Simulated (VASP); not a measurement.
# Pt2W (Immm) in VASP: notebook

The runs below take Pt2W through single point, with LDA, r2SCAN.

Program: VASP 6.6.1. These are calculated values, not measurements. Logs are shortened: lines on timing, memory, paths and dates and some standing lists are left out, and cuts for length are marked.

### 1 The cell of the first run

Symmetry: Immm, No. 71, orthorhombic system. The conventional cell has a = 2.791 Å, b = 3.991 Å, c = 8.362 Å, α = 90.00°, β = 90.00°, γ = 90.00°. Within 3.6 Å of Pt (site symmetry mm2) lie 7 Pt at 2.73 to 2.83 Å and 5 W at 2.79 to 2.82 Å. W (site symmetry mmm) has 2 W at 2.79 Å and 10 Pt at 2.79 to 2.82 Å within 3.7 Å.

### 2 Single point, LDA

Contents of INCAR:

```
SYSTEM = Pt2W
ALGO = Fast ; EDIFF = 1E-7
ENCUT = 520 ; GGA = CA
ISIF = 2 ; ISMEAR = -1
LASPH = .TRUE. ; LCHARG = .FALSE.
LREAL = .FALSE. ; LWAVE = .FALSE.
NBANDS = 24 ; NELM = 60
PREC = Accurate ; SIGMA = 0.05
```

Contents of KPOINTS:

```
k-points
0
G
  12 12 12
  0 0 0
```

Contents of POSCAR:

```
Pt2W
1.0
   -1.3955477510      1.9953305447      4.1807686583
    1.3955477510     -1.9953305447      4.1807686583
    1.3955477510      1.9953305447     -4.1807686583
Pt W
2 1
Direct
    0.3367753000      0.3367753000      0.0000000000
    0.6632247000      0.6632247000      0.0000000000
    0.0000000000      0.0000000000      0.0000000000
```

Potentials or basis: VASP PAW LDA potentials, release 64 (Pt, W_sv).

On the command line:

```console
$ cat potpaw_LDA.64/Pt/POTCAR potpaw_LDA.64/W_sv/POTCAR > POTCAR
$ mpirun -np 1 vasp_std > vasp.out
```

OUTCAR:

```text
SYSTEM = Pt2W
   EDIFF = 1E-7
   ENCUT = 520
   GGA = CA
   ISIF = 2
   ISMEAR = -1
   LASPH = .TRUE.
   LREAL = .FALSE.
   NELM = 60
   PREC = Accurate

 ion  position               nearest neighbor table
   1  0.337  0.337  0.000-   2 2.73   3 2.79   3 2.79   3 2.79   3 2.79   3 2.82   2 2.83   2 2.83
                             2 2.83   2 2.83
   2  0.663  0.663  0.000-   1 2.73   3 2.79   3 2.79   3 2.79   3 2.79   3 2.82   1 2.83   1 2.83
                             1 2.83   1 2.83
   3  0.000  0.000  0.000-   2 2.79   2 2.79   2 2.79   1 2.79   2 2.79   1 2.79   1 2.79   1 2.79
                             1 2.82   2 2.82

  LATTYP: Found a body centered orthorhombic cell.
 ALAT       =     2.7910955020
 B/A-ratio  =     1.4297830678
 C/A-ratio  =     2.9957904739

  Lattice vectors:

 A1 = (  -1.3955477510,   1.9953305447,   4.1807686583)
 A2 = (   1.3955477510,  -1.9953305447,   4.1807686583)
 A3 = (   1.3955477510,   1.9953305447,  -4.1807686583)

Analysis of symmetry for initial positions (statically):
=====================================================================
 Subroutine PRICEL returns:
 Original cell was already a primitive cell.

 Routine SETGRP: Setting up the symmetry group for a
 body centered orthorhombic supercell.

 Subroutine GETGRP returns: Found  8 space group operations
 (whereof  8 operations were pure point group operations)
 out of a pool of  8 trial point group operations.

The static configuration has the point symmetry D_2h.

Analysis of symmetry for dynamics (positions and initial velocities):
=====================================================================
 Subroutine PRICEL returns:
 Original cell was already a primitive cell.

 Routine SETGRP: Setting up the symmetry group for a
 body centered orthorhombic supercell.

 Subroutine GETGRP returns: Found  8 space group operations
 (whereof  8 operations were pure point group operations)
 out of a pool of  8 trial point group operations.

The dynamic configuration has the point symmetry D_2h.

 Subroutine INISYM returns: Found  8 space group operations
 (whereof  8 operations are pure point group operations),
 and found     1 'primitive' translations

----------------------------------------------------------------------------------------

                                     Primitive cell

[... 88 lines left out ...]
   LSORBIT =      F    spin-orbit coupling
   LASPH  =      T    aspherical Exc in radial PAW
   ENCUT  =  520.0 eV  38.22 Ry    6.18 a.u.   9.00  9.00  9.00*2*pi/ulx,y,z
   NELM   =     60;   NELMIN=  2; NELMDL= -5     # of ELM steps
   EDIFF  = 0.1E-06   stopping-criterion for ELM
   LREAL  =      F    real-space projection
   EDIFFG = 0.1E-05   stopping-criterion for IOM
   NSW    =      0    number of steps for IOM
   IBRION =     -1    ionic relax: 0-MD 1-quasi-New 2-CG
   NFREE  =      0    steps in history (QN), initial steepest desc. (CG)
   ISIF   =      2    stress and relaxation
   ISYM   =      2    0-nonsym 1-usesym 2-fastsym
   POTIM  = 0.5000    time-step for ionic-motion
   TEBEG  =    0.0;   TEEND  =   0.0 temperature during run
   PSTRESS=    0.0 pullay stress
   NELECT =      34.0000    total number of electrons
   NUPDOWN=      -1.0000    fix difference up-down
   EMIN   =  10.00;   EMAX   =-10.00  energy-range for DOS
   EFERMI =   0.00;   METHOD = LEGACY
   ISMEAR =    -1;   SIGMA  =   0.05  broadening in eV -4-tet -1-fermi 0-gaus
   EFERMI_NEDOS =   21; number of points for ismear=-14 and -15
   IALGO  =     68    algorithm
   IMIX   =      4    mixing-type and parameters
     AMIX     =   0.40;   BMIX     =  1.00
     AMIX_MAG =   1.60;   BMIX_MAG =  1.00
  volume/ion in A,a.u.               =      15.52       104.75
  Fermi-wavevector in a.u.,A,eV,Ry     =   1.474153  2.785745 29.567191  2.173127
  Thomas-Fermi vector in A             =   2.588959
   LORBIT       =      0    0 simple, 1 ext, 2 COOP (PROOUT), +10 PAW based schemes
   GGA     = CA    functional components
   LHFCALC =     F    Hartree Fock is set to
   AEXX    =    0.0000 exact exchange contribution
   IVDW    =     0    specifies the selected vdW correction
   LEPSILON=     F    determine dielectric tensor
   LRPA    =     F    only Hartree local field effects (RPA)
 non-spin polarized calculation
 RMM-DIIS sequential band-by-band and
  energy-cutoff  :      520.00
  volume of cell :       46.57
 maximum number of plane-waves:      1277
   NGX = 17   NGY = 17   NGZ = 17

 number of electron      34.0000002 magnetization

 Free energy of the ion-electron system (eV)
  ---------------------------------------------------
  ext. energy  EPLUGINS =         0.00000000
  ---------------------------------------------------
  free energy    TOTEN  =       -30.16233166 eV

  energy without entropy =      -30.14940438  energy(sigma->0) =      -30.15586802

 E-fermi :  11.3760     XC(G=0): -13.6740

 val. band max:       11.3695298083   @ k =  -0.2500   0.3333   0.0833
 cond. band min:      11.3774579985   @ k =   0.3333   0.3333   0.1667
 fundamental gap:      0.0079281902
 Fermi energy:        11.3759735079

 k-point     1 :       0.0000    0.0000    0.0000
  band No.  band energies     occupation
      1     -62.8877      2.00000
      2     -27.3789      2.00000
      3     -27.3312      2.00000
      4     -26.8299      2.00000
      5       1.0751      2.00000
      6       5.2592      2.00000
[... 637 lines left out ...]
     23      18.5686      0.00000
     24      22.2290      0.00000

 [... further k-points ...]

------------------------ aborting loop because EDIFF is reached ----------------------------------------

  FORCE on cell =-STRESS in cart. coord.  units (eV):
  Direction    XX          YY          ZZ          XY          YZ          ZX
  --------------------------------------------------------------------------------------
  -------------------------------------------------------------------------------------
  Total       -4.0463731     -4.5823696     -4.3733100      0.0000000      0.0000000      0.0000000
  in kB     -139.2197429   -157.6612705   -150.4683515      0.0000000      0.0000000      0.0000000
  external PRESSURE =    -149.1164550 kB  Pullay stress =       0.0000000 kB

 VOLUME and BASIS-vectors are now :
 -----------------------------------------------------------------------------
  energy-cutoff  :      520.00
  volume of cell :       46.57
      direct lattice vectors                 reciprocal lattice vectors
    -1.395547751  1.995330545  4.180768658     0.000000000  0.250585048  0.119595233
     1.395547751 -1.995330545  4.180768658     0.358282258  0.000000000  0.119595233
     1.395547751  1.995330545 -4.180768658     0.358282258  0.250585048  0.000000000

 POSITION                                       TOTAL-FORCE (eV/Angst)
 -----------------------------------------------------------------------------------
      0.00000      0.00000      2.81596        -0.000000     -0.000000      0.066722
      0.00000      0.00000      5.54558         0.000000      0.000000     -0.066722
      0.00000      0.00000      0.00000         0.000000     -0.000000      0.000000
 -----------------------------------------------------------------------------------
    total drift:                               -0.000000     -0.000000      0.000000

  FREE ENERGIE OF THE ION-ELECTRON SYSTEM (eV)
  ---------------------------------------------------
  free  energy   TOTEN  =       -30.1623316554 eV

  energy  without entropy=      -30.1494043817  energy(sigma->0) =      -30.15586802
```

OSZICAR:

```text
N       E                     dE             d eps       ncg     rms          rms(c)
DAV:   1     0.259593060753E+03    0.25959E+03   -0.17361E+04 13448   0.149E+03
DAV:   2    -0.236497122454E+02   -0.28324E+03   -0.26992E+03 15632   0.390E+02
DAV:   3    -0.319646762854E+02   -0.83150E+01   -0.81908E+01 15296   0.661E+01
DAV:   4    -0.320353349165E+02   -0.70659E-01   -0.70647E-01 15328   0.629E+00
DAV:   5    -0.320363534689E+02   -0.10186E-02   -0.10185E-02 15624   0.763E-01    0.244E+01
RMM:   6    -0.304690627152E+02    0.15673E+01   -0.26333E+00 13537   0.109E+01    0.106E+01
RMM:   7    -0.303476335970E+02    0.12143E+00   -0.12261E+00 15010   0.665E+00    0.330E+00
RMM:   8    -0.301724676430E+02    0.17517E+00   -0.21974E-01 15486   0.287E+00    0.197E+00
RMM:   9    -0.301636383242E+02    0.88293E-02   -0.36930E-02 14889   0.136E+00    0.558E-01
RMM:  10    -0.301622568103E+02    0.13815E-02   -0.70146E-03 15461   0.596E-01    0.117E-01
RMM:  11    -0.301623281667E+02   -0.71356E-04   -0.10947E-03 17471   0.215E-01    0.746E-02
RMM:  12    -0.301623304099E+02   -0.22432E-05   -0.16340E-04 16649   0.817E-02    0.379E-02
RMM:  13    -0.301623310069E+02   -0.59699E-06   -0.37226E-05 17455   0.420E-02    0.126E-02
RMM:  14    -0.301623314626E+02   -0.45569E-06   -0.11065E-05 18523   0.218E-02    0.237E-03
RMM:  15    -0.301623316367E+02   -0.17410E-06   -0.20662E-06 17120   0.852E-03    0.175E-03
RMM:  16    -0.301623316554E+02   -0.18669E-07   -0.25970E-07  9492   0.250E-03
   1 F= -.30162332E+02 E0= -.30155868E+02  d E =-.129273E-01
```

stdout:

```text
POSCAR found type information on POSCAR PtW
 POSCAR found :  2 types and       3 ions
 scaLAPACK will be used
 LDA part: xc-table for (Slater(with rela. corr.)+CA(PZ))
 , standard interpolation
 POSCAR, INCAR and KPOINTS ok, starting setup
 FFT: planning ... GRIDC
 FFT: planning ... GRID_SOFT
 FFT: planning ... GRID
 WAVECAR not read
 entering main loop
WARNING in EDDRMM: call to ZHEGV failed, returncode =   8  4     24
```

It took 4.5 min on 1 thread of Intel Xeon 6975P-C (Granite Rapids), shared host; peak memory 0.4 GiB.

What came out:

| Property | Result |
| --- | --- |
| Free energy | -30.1623 eV |
| Pressure | -14.9 GPa |
| Largest force | 0.067 eV/Å |
| Band gap on the k mesh | zero (bands 17 and 18 overlap by 2.21 eV) |

Forces in eV/Å, atoms in the order of the input:
```
Pt   0.000  0.000  0.067
Pt   0.000  0.000 -0.067
W    0.000  0.000  0.000
```

Levels at points of the mesh, in eV from the Fermi level:
| k point | band 14 | band 15 | band 16 | band 17 | band 18 | band 19 | band 20 | band 21 |
| --- | --- | --- | --- | --- | --- | --- | --- | --- |
| (0.00, 0.00, 0.00) | -2.43 | -2.14 | -2.07 | -1.29 | -0.80 | 1.39 | 2.45 | 3.85 |
| (0.50, 0.00, 0.00) | -2.30 | -2.16 | -1.63 | -1.09 | -0.53 | 0.86 | 1.54 | 2.14 |
| (0.00, 0.50, 0.00) | -1.66 | 0.14 | 0.40 | 0.72 | 1.55 | 1.59 | 1.88 | 2.30 |
| (0.50, 0.50, 0.00) | -2.63 | -0.66 | -0.54 | -0.44 | 0.60 | 1.16 | 3.02 | 4.75 |
| (0.50, 0.50, 0.50) | -2.19 | -1.98 | -1.80 | -0.99 | 1.57 | 1.73 | 1.76 | 2.24 |

Caveat: the cell stands under tension; spin-orbit coupling is left out, which moves the levels of the heavy elements.

(Continued in part 2 of 3.)
